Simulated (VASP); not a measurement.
# V3Re (Fm-3m) in VASP: settings compared, part 2 of 2

VASP 6.6.1.

## Step 4: Single point, r2SCAN, collinear spin, typed start

File POSCAR:

```
V3Re
1.0
    0.0000000000      3.0014486900      3.0014486900
    3.0014486900      0.0000000000      3.0014486900
    3.0014486900      3.0014486900      0.0000000000
V Re
3 1
Direct
    0.7499999992      0.7499999992      0.7499999992
    0.2499999992      0.2499999992      0.2499999992
    0.0000000000      0.0000000000      0.0000000000
    0.5000000000      0.5000000000      0.5000000000
```

File INCAR.step1:

```
SYSTEM = V3Re
PREC = Accurate ; ENCUT = 520
ISMEAR = -1 ; SIGMA = 0.1
LREAL = .False. ; LASPH = .True.
NELM = 150 ; ISPIN = 2
MAGMOM = 1.5 1.5 1.5 0 ; LMAXMIX = 4
NBANDS = 35 ; GGA = PE
ALGO = Normal ; EDIFF = 1E-4
LWAVE = .True. ; LCHARG = .False.
```

File INCAR.step2:

```
SYSTEM = V3Re
PREC = Accurate ; ENCUT = 520
EDIFF = 1E-6 ; ISMEAR = -1
SIGMA = 0.1 ; LREAL = .False.
LASPH = .True. ; NELM = 150
ALGO = Normal ; ISIF = 2
LWAVE = .False. ; LCHARG = .False.
ISPIN = 2 ; MAGMOM = 1.5 1.5 1.5 0
LORBIT = 11 ; LMAXMIX = 4
METAGGA = R2SCAN ; LMIXTAU = .True.
NBANDS = 35 ; ISTART = 1
```

File KPOINTS:

```
regular mesh
0
Gamma
  7 7 7
  0 0 0
```

Potentials or basis: VASP PAW PBE potentials, release 64 (V_sv, Re).

Run with:

```sh
> cat potpaw_PBE.64/V_sv/POTCAR potpaw_PBE.64/Re/POTCAR > POTCAR
> cp INCAR.step1 INCAR
> mpirun -np 1 vasp_std > vasp.out
> cp INCAR.step2 INCAR
> mpirun -np 1 vasp_std > vasp.out
```

OUTCAR:

```text
SYSTEM = V3Re
   PREC = Accurate
   ENCUT = 520
   EDIFF = 1E-6
   ISMEAR = -1
   LREAL = .False.
   LASPH = .True.
   NELM = 150
   ISIF = 2
   ISPIN = 2
   LORBIT = 11
   METAGGA = R2SCAN
   ISTART = 1

 ion  position               nearest neighbor table
   1  0.750  0.750  0.750-   4 2.60   3 2.60   3 2.60   3 2.60   4 2.60   4 2.60   4 2.60   3 2.60

   2  0.250  0.250  0.250-   3 2.60   4 2.60   4 2.60   4 2.60   3 2.60   3 2.60   3 2.60   4 2.60

   3  0.000  0.000  0.000-   2 2.60   1 2.60   1 2.60   1 2.60   2 2.60   2 2.60   2 2.60   1 2.60
                             4 3.00   4 3.00   4 3.00   4 3.00   4 3.00   4 3.00
   4  0.500  0.500  0.500-   1 2.60   2 2.60   2 2.60   2 2.60   1 2.60   1 2.60   1 2.60   2 2.60
                             3 3.00   3 3.00   3 3.00   3 3.00   3 3.00   3 3.00

  LATTYP: Found a face centered cubic cell.
 ALAT       =     6.0028973800

  Lattice vectors:

 A1 = (   0.0000000000,   3.0014486900,   3.0014486900)
 A2 = (   3.0014486900,   0.0000000000,   3.0014486900)
 A3 = (   3.0014486900,   3.0014486900,   0.0000000000)

Analysis of symmetry for initial positions (statically):
=====================================================================
 Subroutine PRICEL returns:
 Original cell was already a primitive cell.

 Routine SETGRP: Setting up the symmetry group for a
 face centered cubic supercell.

 Subroutine GETGRP returns: Found 48 space group operations
 (whereof 48 operations were pure point group operations)
 out of a pool of 48 trial point group operations.

The static configuration has the point symmetry O_h .

Analysis of symmetry for dynamics (positions and initial velocities):
=====================================================================
 Subroutine PRICEL returns:
 Original cell was already a primitive cell.

 Routine SETGRP: Setting up the symmetry group for a
 face centered cubic supercell.

 Subroutine GETGRP returns: Found 48 space group operations
 (whereof 48 operations were pure point group operations)
 out of a pool of 48 trial point group operations.

The dynamic configuration has the point symmetry O_h .
[... 162 lines left out ...]
 val. band max:        9.3415504048   @ k =   0.4286   0.1429   0.0000
 cond. band min:       9.4080884907   @ k =  -0.4286   0.4286   0.0000
 fundamental gap:      0.0665380859
 Fermi energy:         9.3820178264

 spin component 1

 k-point     1 :       0.0000    0.0000    0.0000
  band No.  band energies     occupation
      1     -57.0159      1.00000
      2     -56.8930      1.00000
      3     -56.7415      1.00000
      4     -29.7977      1.00000
      5     -29.7977      1.00000
      6     -29.7976      1.00000
[... 749 lines left out ...]
     34      13.4892      0.00000
     35      13.6215      0.00000
 Fermi energy:         9.3820178264

 spin component 2

 k-point     1 :       0.0000    0.0000    0.0000
  band No.  band energies     occupation
      1     -57.0155      1.00000
      2     -56.8937      1.00000
      3     -56.7392      1.00000
      4     -29.7964      1.00000
      5     -29.7964      1.00000
      6     -29.7964      1.00000
[... 749 lines left out ...]
     34      13.4898      0.00000
     35      13.6225      0.00000

------------------------ aborting loop because EDIFF is reached ----------------------------------------

  FORCE on cell =-STRESS in cart. coord.  units (eV):
  Direction    XX          YY          ZZ          XY          YZ          ZX
  --------------------------------------------------------------------------------------
  -------------------------------------------------------------------------------------
  Total       -0.1905793     -0.1905793     -0.1905793      0.0000000     -0.0000000     -0.0000000
  in kB       -5.6462959     -5.6462959     -5.6462959      0.0000000     -0.0000000     -0.0000000
  external PRESSURE =      -5.6462959 kB  Pullay stress =       0.0000000 kB

 VOLUME and BASIS-vectors are now :
 -----------------------------------------------------------------------------
  energy-cutoff  :      520.00
  volume of cell :       54.08
      direct lattice vectors                 reciprocal lattice vectors
     0.000000000  3.001448690  3.001448690    -0.166586223  0.166586223  0.166586223
     3.001448690  0.000000000  3.001448690     0.166586223 -0.166586223  0.166586223
     3.001448690  3.001448690  0.000000000     0.166586223  0.166586223 -0.166586223

 POSITION                                       TOTAL-FORCE (eV/Angst)
 -----------------------------------------------------------------------------------
      4.50217      4.50217      4.50217         0.000000      0.000000      0.000000
      1.50072      1.50072      1.50072        -0.000000     -0.000000     -0.000000
      0.00000      0.00000      0.00000         0.000000      0.000000      0.000000
      3.00145      3.00145      3.00145         0.000000      0.000000      0.000000
 -----------------------------------------------------------------------------------
    total drift:                                0.000017      0.000017      0.000017

  FREE ENERGIE OF THE ION-ELECTRON SYSTEM (eV)
  ---------------------------------------------------
  free  energy   TOTEN  =       -96.1568081793 eV

  energy  without entropy=      -96.0307136824  energy(sigma->0) =      -96.09376093

 total charge

# of ion       s       p       d       tot
------------------------------------------
    1        2.334   6.267   3.067  11.668
    2        2.334   6.267   3.067  11.668
    3        2.318   6.238   3.066  11.621
    4        0.666   0.631   4.867   6.165
--------------------------------------------------
tot          7.652  19.402  14.068  41.122

 magnetization (x)

# of ion       s       p       d       tot
------------------------------------------
    1       -0.000   0.000  -0.000  -0.000
    2       -0.000   0.000  -0.000  -0.000
    3        0.000   0.000   0.003   0.003
    4       -0.000  -0.000   0.000   0.000
--------------------------------------------------
tot          0.000   0.000   0.002   0.002
```

OUTCAR.step1:

```text
SYSTEM = V3Re
   PREC = Accurate
   ENCUT = 520
   ISMEAR = -1
   LREAL = .False.
   LASPH = .True.
   NELM = 150
[... 1766 lines left out ...]
      1.50072      1.50072      1.50072         0.000000      0.000000      0.000000
      0.00000      0.00000      0.00000         0.000000     -0.000000     -0.000000
      3.00145      3.00145      3.00145        -0.000000     -0.000000     -0.000000
 -----------------------------------------------------------------------------------
    total drift:                                0.000017      0.000017      0.000017

  FREE ENERGIE OF THE ION-ELECTRON SYSTEM (eV)
  ---------------------------------------------------
  free  energy   TOTEN  =       -40.5366462311 eV

  energy  without entropy=      -40.4146584707  energy(sigma->0) =      -40.47565235
```

OSZICAR.step1:

```text
N       E                     dE             d eps       ncg     rms          rms(c)
DAV:   1     0.547271736746E+03    0.54727E+03   -0.25397E+04  4372   0.161E+03
DAV:   2    -0.239699651081E+02   -0.57124E+03   -0.54685E+03  4287   0.619E+02
DAV:   3    -0.444995098094E+02   -0.20530E+02   -0.19707E+02  4440   0.130E+02
DAV:   4    -0.448026558428E+02   -0.30315E+00   -0.30094E+00  4118   0.128E+01
DAV:   5    -0.448088548458E+02   -0.61990E-02   -0.61916E-02  4002   0.191E+00    0.455E+01
DAV:   6    -0.428536654793E+02    0.19552E+01   -0.28672E+01  4346   0.478E+01    0.201E+01
DAV:   7    -0.417986344121E+02    0.10550E+01   -0.10083E+01  4736   0.496E+01    0.119E+01
DAV:   8    -0.413611893712E+02    0.43745E+00   -0.32934E+00  4274   0.253E+01    0.945E+00
DAV:   9    -0.405571318352E+02    0.80406E+00   -0.95576E-01  4408   0.105E+01    0.291E+00
DAV:  10    -0.405387631652E+02    0.18369E-01   -0.87710E-02  3932   0.314E+00    0.105E+00
DAV:  11    -0.405369391632E+02    0.18240E-02   -0.67434E-03  4509   0.891E-01    0.646E-01
DAV:  12    -0.405366149424E+02    0.32422E-03   -0.36835E-03  4094   0.567E-01    0.316E-01
DAV:  13    -0.405366462311E+02   -0.31289E-04   -0.38208E-04  3270   0.284E-01
   1 F= -.40536646E+02 E0= -.40475652E+02  d E =-.121988E+00  mag=     0.0041
```

It took 3.2 min on 1 thread of Intel Xeon 6975P-C, shared host; peak memory 0.25 GiB.

What came out:

```yaml
Free_energy: -96.1568 eV
Pressure: -0.6 GPa
Band_gap_on_the_k_mesh: none (metal or under the smearing width)
Net_moment: 0.00 μB per cell
Valence_electrons_inside_the_program's_atomic_spheres: V 11.67, 11.62; Re 6.17
```

Caveat: the PAW data sets were made with another functional, which shifts forces and pressure a little.

## Step 5: The runs side by side

```csv
level,potentials or basis,gap on the mesh (eV),pressure (GPa),moment (μB)
LDA,"VASP PAW LDA potentials, release 64 (V_sv, Re)",none,-11.3,0.00
PBEsol,"VASP PAW PBE potentials, release 64 (V_sv, Re)",none,-5.5,0.00
r2SCAN,"VASP PAW PBE potentials, release 64 (V_sv, Re)",none,-0.6,0.00
```

Alike in all rows: task single point; spin collinear, typed start; cell as given; k mesh 7 × 7 × 7; cutoff (eV) 520; smearing fermi-dirac 0.1 eV.

Caveats: the PAW data sets were made with another functional, which shifts forces and pressure a little (some runs).

Absolute energies hang on the potentials; compare differences alone.
